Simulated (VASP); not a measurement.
# ErAs (Fm-3m) in VASP: single point with r2SCAN+rVV10

Aim: the single point of ErAs with r2SCAN+rVV10.

Program: VASP 6.6.1. These are calculated values, not measurements. Logs are shortened: lines on timing, memory, paths and dates and some standing lists are left out, and cuts for length are marked.

### Step 1. The cell of the first run

Symmetry: Fm-3m, No. 225, cubic system. The conventional cell has a = 5.734 Å, b = 5.734 Å, c = 5.734 Å, α = 90.00°, β = 90.00°, γ = 90.00°. Er (site symmetry m-3m) has 6 As at 2.87 Å within 3.8 Å. Within 3.8 Å of As (site symmetry m-3m) lie 6 Er at 2.87 Å.

### Step 2. Single point, r2SCAN+rVV10, collinear spin, ferromagnetic start

File POSCAR:

```
ErAs
1.0
    0.0000000000      2.8672430399      2.8672430399
    2.8672430399      0.0000000000      2.8672430399
    2.8672430399      2.8672430399      0.0000000000
Er As
1 1
Direct
    0.0000000000      0.0000000000      0.0000000000
    0.5000000000      0.5000000000      0.5000000000
```

File INCAR.step1:

```
PREC = Accurate ; ENCUT = 520
ISMEAR = 0 ; SIGMA = 0.1
LREAL = False ; LASPH = True
NELM = 150 ; ISPIN = 2
MAGMOM = 3 0 ; LMAXMIX = 6
NBANDS = 24 ; GGA = PE
ALGO = Normal ; EDIFF = 1E-4
LWAVE = True ; LCHARG = False
```

File INCAR.step2:

```
PREC = Accurate ; ENCUT = 520
EDIFF = 1E-6 ; ISMEAR = 0
SIGMA = 0.1 ; LREAL = False
LASPH = True ; NELM = 150
ALGO = Normal ; ISIF = 2
LWAVE = False ; LCHARG = False
ISPIN = 2 ; MAGMOM = 3 0
LORBIT = 11 ; LMAXMIX = 6
METAGGA = R2SCAN ; LMIXTAU = True
LUSE_VDW = True ; IVDW_NL = 2
BPARAM = 11.95 ; CPARAM = 0.0093
NBANDS = 24 ; ISTART = 1
```

File KPOINTS:

```
regular mesh
0
Gamma
  10 10 10
```

Potentials or basis: VASP PAW PBE potentials, release 64 (Er, As).

Launch:

```bash
cat potpaw_PBE.64/Er/POTCAR potpaw_PBE.64/As/POTCAR > POTCAR
cp INCAR.step1 INCAR
mpirun -np 1 vasp_std > vasp.out
cp INCAR.step2 INCAR
mpirun -np 1 vasp_std > vasp.out
```

OUTCAR:

```text
PREC = Accurate
   ENCUT = 520
   EDIFF = 1E-6
   ISMEAR = 0
   LREAL = False
   LASPH = True
   NELM = 150
   ISIF = 2
   ISPIN = 2
   LORBIT = 11
   METAGGA = R2SCAN
   IVDW_NL = 2
   BPARAM = 11.95
   ISTART = 1

 ion  position               nearest neighbor table
   1  0.000  0.000  0.000-   2 2.87   2 2.87   2 2.87   2 2.87   2 2.87   2 2.87
   2  0.500  0.500  0.500-   1 2.87   1 2.87   1 2.87   1 2.87   1 2.87   1 2.87

  LATTYP: Found a face centered cubic cell.
 ALAT       =     5.7344860798

  Lattice vectors:

 A1 = (   0.0000000000,   2.8672430399,   2.8672430399)
 A2 = (   2.8672430399,   0.0000000000,   2.8672430399)
 A3 = (   2.8672430399,   2.8672430399,   0.0000000000)

Analysis of symmetry for initial positions (statically):
=====================================================================
 Subroutine PRICEL returns:
 Original cell was already a primitive cell.

 Routine SETGRP: Setting up the symmetry group for a
 face centered cubic supercell.

 Subroutine GETGRP returns: Found 48 space group operations
 (whereof 48 operations were pure point group operations)
 out of a pool of 48 trial point group operations.

The static configuration has the point symmetry O_h .

Analysis of symmetry for dynamics (positions and initial velocities):
=====================================================================
 Subroutine PRICEL returns:
 Original cell was already a primitive cell.

 Routine SETGRP: Setting up the symmetry group for a
 face centered cubic supercell.

 Subroutine GETGRP returns: Found 48 space group operations
 (whereof 48 operations were pure point group operations)
 out of a pool of 48 trial point group operations.

The dynamic configuration has the point symmetry O_h .

Analysis of structural, dynamic, and magnetic symmetry:
=====================================================================
 Subroutine PRICEL returns:
 Original cell was already a primitive cell.

 Routine SETGRP: Setting up the symmetry group for a
 face centered cubic supercell.

 Subroutine GETGRP returns: Found 48 space group operations
 (whereof 48 operations were pure point group operations)
 out of a pool of 48 trial point group operations.

The overall configuration has the point symmetry O_h .

 Subroutine INISYM returns: Found 48 space group operations
 (whereof 48 operations are pure point group operations),
 and found     1 'primitive' translations

----------------------------------------------------------------------------------------

                                     Primitive cell

  volume of cell :      47.1437

  direct lattice vectors                    reciprocal lattice vectors
     0.000000000  2.867243040  2.867243040    -0.174383543  0.174383543  0.174383543
     2.867243040  0.000000000  2.867243040     0.174383543 -0.174383543  0.174383543
     2.867243040  2.867243040  0.000000000     0.174383543  0.174383543 -0.174383543

  length of vectors
     4.054893994  4.054893994  4.054893994     0.302041157  0.302041157  0.302041157

  position of ions in fractional coordinates (direct lattice)
     0.000000000  0.000000000  0.000000000
     0.500000000  0.500000000  0.500000000

  ion indices of the primitive-cell ions
   primitive index   ion index
                 1           1
                 2           2

----------------------------------------------------------------------------------------

 KPOINTS: regular mesh

Automatic generation of k-mesh.
 Grid dimensions read from file:
 generate k-points for:   10   10   10

 Generating k-lattice:

  Cartesian coordinates                     Fractional coordinates (reciprocal lattice)
    -0.017438354  0.017438354  0.017438354     0.100000000  0.000000000  0.000000000
     0.017438354 -0.017438354  0.017438354     0.000000000  0.100000000  0.000000000
     0.017438354  0.017438354 -0.017438354     0.000000000  0.000000000  0.100000000

  Length of vectors
     0.030204116  0.030204116  0.030204116

  Shift w.r.t. Gamma in fractional coordinates (k-lattice)
     0.000000000  0.000000000  0.000000000

 Subroutine IBZKPT returns following result:
 ===========================================

 Found     47 irreducible k-points:

 Following reciprocal coordinates:
            Coordinates               Weight
  0.000000  0.000000  0.000000      1.000000
  0.100000  0.000000  0.000000      8.000000
  0.200000  0.000000  0.000000      8.000000
  0.300000  0.000000  0.000000      8.000000
  0.400000  0.000000  0.000000      8.000000
  0.500000  0.000000  0.000000      4.000000
[... 16 lines left out ...]
  0.300000  0.300000  0.000000      6.000000
  0.400000  0.300000  0.000000     24.000000
 [... further k-points ...]
   k-points           NKPTS =     47   k-points in BZ     NKDIM =     47   number of bands    NBANDS=     24
   number of dos      NEDOS =    301   number of ions     NIONS =      2
   total plane-waves  NPLWV =  27000
   dimension x,y,z NGX =    30 NGY =   30 NGZ =   30
   dimension x,y,z NGXF=    60 NGYF=   60 NGZF=   60
   ions per type =               1   1
   NGX,Y,Z   is equivalent  to a cutoff of  12.30, 12.30, 12.30 a.u.
   NGXF,Y,Z  is equivalent  to a cutoff of  24.60, 24.60, 24.60 a.u.
 SYSTEM =  unknown system
   PREC   = accura    normal or accurate (medium, high low for compatibility)
   ISTART =      1    job   : 0-new  1-cont  2-samecut
   ICHARG =      0    charge: 1-file 2-atom 10-const
   ISPIN  =      2    spin polarized calculation?
   LNONCOLLINEAR =      F non collinear calculations
   LSORBIT =      F    spin-orbit coupling
   LASPH  =      T    aspherical Exc in radial PAW
   ENCUT  =  520.0 eV  38.22 Ry    6.18 a.u.   7.54  7.54  7.54*2*pi/ulx,y,z
   NELM   =    150;   NELMIN=  2; NELMDL=  0     # of ELM steps
   EDIFF  = 0.1E-05   stopping-criterion for ELM
   LREAL  =      F    real-space projection
   EDIFFG = 0.1E-04   stopping-criterion for IOM
   NSW    =      0    number of steps for IOM
   IBRION =     -1    ionic relax: 0-MD 1-quasi-New 2-CG
   NFREE  =      0    steps in history (QN), initial steepest desc. (CG)
   ISIF   =      2    stress and relaxation
   ISYM   =      2    0-nonsym 1-usesym 2-fastsym
   POTIM  = 0.5000    time-step for ionic-motion
   TEBEG  =    0.0;   TEEND  =   0.0 temperature during run
   PSTRESS=    0.0 pullay stress
   NELECT =      27.0000    total number of electrons
   NUPDOWN=      -1.0000    fix difference up-down
   EMIN   =  10.00;   EMAX   =-10.00  energy-range for DOS
   EFERMI =   0.00;   METHOD = LEGACY
   ISMEAR =     0;   SIGMA  =   0.10  broadening in eV -4-tet -1-fermi 0-gaus
   EFERMI_NEDOS =   21; number of points for ismear=-14 and -15
   IALGO  =     38    algorithm
   IMIX   =      4    mixing-type and parameters
     AMIX     =   0.40;   BMIX     =  1.00
     AMIX_MAG =   1.60;   BMIX_MAG =  1.00
  volume/ion in A,a.u.               =      23.57       159.07
  Fermi-wavevector in a.u.,A,eV,Ry     =   1.359528  2.569136 25.147882  1.848317
  Thomas-Fermi vector in A             =   2.486268
   LORBIT       =     11    0 simple, 1 ext, 2 COOP (PROOUT), +10 PAW based schemes
   METAGGA = R2SCAN    functional components
   LHFCALC =     F    Hartree Fock is set to
   AEXX    =    0.0000 exact exchange contribution
   IVDW_NL    =     2    kernel type
   BPARAM     =11.9500
   IVDW    =     0    specifies the selected vdW correction
   LEPSILON=     F    determine dielectric tensor
   LRPA    =     F    only Hartree local field effects (RPA)
 spin polarized calculation
 Gauss-broadening in eV      SIGMA  =   0.10
  energy-cutoff  :      520.00
  volume of cell :       47.14
 maximum number of plane-waves:      1295
   NGX = 15   NGY = 15   NGZ = 15

 number of electron      27.0000008 magnetization       2.9288761

 Free energy of the ion-electron system (eV)
  ---------------------------------------------------
  ext. energy  EPLUGINS =         0.00000000
  ---------------------------------------------------
  free energy    TOTEN  =       -53.09417406 eV

  energy without entropy =      -53.03323701  energy(sigma->0) =      -53.06370553

 E-fermi :   3.2822     XC(G=0): -11.1141

 val. band max:        3.2821192366   @ k =   0.5000   0.0000   0.0000
 cond. band min:       3.2822056350   @ k =   0.4000   0.3000   0.0000
 fundamental gap:      0.0000863985
 Fermi energy:         3.2821884688

 spin component 1

 k-point     1 :       0.0000    0.0000    0.0000
  band No.  band energies     occupation
      1     -48.2997      1.00000
      2     -21.4375      1.00000
      3     -21.4374      1.00000
      4     -21.4373      1.00000
      5      -8.1848      1.00000
      6      -1.3154      1.00000
[... 16 lines left out ...]
     23      18.7360      0.00000
     24      18.7361      0.00000
[... 598 lines left out ...]
      2     -21.5692      1.00000
      3     -21.4903      1.00000
      4     -21.4851      1.00000
      5      -7.0539      1.00000
      6      -1.2888      1.00000
[... 16 lines left out ...]
     23      14.9938      0.00000
     24      15.9734      0.00000

 [... further k-points ...]

 spin component 2

 k-point     1 :       0.0000    0.0000    0.0000
  band No.  band energies     occupation
      1     -46.7365      1.00000
      2     -20.3834      1.00000
      3     -20.3826      1.00000
      4     -20.3826      1.00000
      5      -8.0784      1.00000
      6       1.1475      1.00000
[... 16 lines left out ...]
     23      19.1643      0.00000
     24      19.1648      0.00000
[... 598 lines left out ...]
      2     -20.5360      1.00000
      3     -20.4433      1.00000
      4     -20.4371      1.00000
      5      -6.9561      1.00000
      6       0.3026      1.00000
[... 16 lines left out ...]
     23      15.1795      0.00000
     24      16.2417      0.00000

 [... further k-points ...]

------------------------ aborting loop because EDIFF is reached ----------------------------------------

  FORCE on cell =-STRESS in cart. coord.  units (eV):
  Direction    XX          YY          ZZ          XY          YZ          ZX
  --------------------------------------------------------------------------------------
  -------------------------------------------------------------------------------------
  Total        0.3170404      0.3170404      0.3170404      0.0000000      0.0000000     -0.0000000
  in kB       10.7746112     10.7746112     10.7746112      0.0000000      0.0000000     -0.0000000
  external PRESSURE =      10.7746112 kB  Pullay stress =       0.0000000 kB

 VOLUME and BASIS-vectors are now :
 -----------------------------------------------------------------------------
  energy-cutoff  :      520.00
  volume of cell :       47.14
      direct lattice vectors                 reciprocal lattice vectors
     0.000000000  2.867243040  2.867243040    -0.174383543  0.174383543  0.174383543
     2.867243040  0.000000000  2.867243040     0.174383543 -0.174383543  0.174383543
     2.867243040  2.867243040  0.000000000     0.174383543  0.174383543 -0.174383543

 POSITION                                       TOTAL-FORCE (eV/Angst)
 -----------------------------------------------------------------------------------
      0.00000      0.00000      0.00000         0.000000     -0.000000     -0.000000
      2.86724      2.86724      2.86724        -0.000000      0.000000      0.000000
 -----------------------------------------------------------------------------------
    total drift:                               -0.000000      0.000000      0.000000

  FREE ENERGIE OF THE ION-ELECTRON SYSTEM (eV)
  ---------------------------------------------------
  free  energy   TOTEN  =       -53.0941740578 eV

  energy  without entropy=      -53.0332370062  energy(sigma->0) =      -53.06370553

 total charge

# of ion       s       p       d       f       tot
--------------------------------------------------
    1        2.071   5.779   0.461  11.112  19.422
    2        1.204   1.725   0.014   0.000   2.944
--------------------------------------------------
tot          3.275   7.504   0.475  11.112  22.366

 magnetization (x)

# of ion       s       p       d       f       tot
--------------------------------------------------
    1       -0.000  -0.031   0.027   2.775   2.771
    2       -0.000   0.028   0.001   0.000   0.029
--------------------------------------------------
tot         -0.000  -0.003   0.028   2.775   2.800
```

Wall time 25 min (1 thread of AMD EPYC 7R43 (Zen 3), shared host); peak memory 0.36 GiB.

What came out:

```yaml
Free_energy: -53.0942 eV
Pressure: 1.1 GPa
Net_moment: 2.93 μB per cell
Site_moments: Er +2.77; As +0.03 μB
Valence_electrons_inside_the_program's_atomic_spheres: Er 19.42; As 2.94
```

Levels at points of the mesh, in eV from the Fermi level:
Spin up:
| k point | band 12 | band 13 | band 14 | band 15 | band 16 | band 17 | band 18 | band 19 |
| --- | --- | --- | --- | --- | --- | --- | --- | --- |
| (0.00, 0.00, 0.00) | -3.27 | 0.92 | 0.92 | 0.92 | 2.20 | 2.20 | 2.20 | 3.09 |
| (0.50, 0.00, 0.00) | -3.31 | -3.26 | -1.84 | -1.84 | 4.64 | 5.01 | 5.01 | 5.21 |
| (0.50, 0.50, 0.00) | -3.31 | -2.79 | -0.45 | -0.45 | 0.14 | 4.31 | 4.50 | 5.95 |
Spin down:
```csv
k point,band 9,band 10,band 11,band 12,band 13,band 14,band 15,band 16
"(0.00, 0.00, 0.00)",-0.58,-0.58,-0.58,1.16,1.54,1.54,1.54,2.48
"(0.50, 0.00, 0.00)",-2.13,-1.72,-1.72,-0.03,0.00,0.00,1.24,4.90
"(0.50, 0.50, 0.00)",-2.18,-0.65,-0.65,-0.01,0.34,0.38,0.38,1.28
```

Caveat: the magnetic or orbital state may not be the lowest; the PAW data sets were made with another functional, which shifts forces and pressure a little; spin-orbit coupling is left out, which moves the levels of the heavy elements; semilocal functionals describe open f shells poorly, which spoils levels, moments and volumes. The state reached can hang on the start; a lower one may exist.
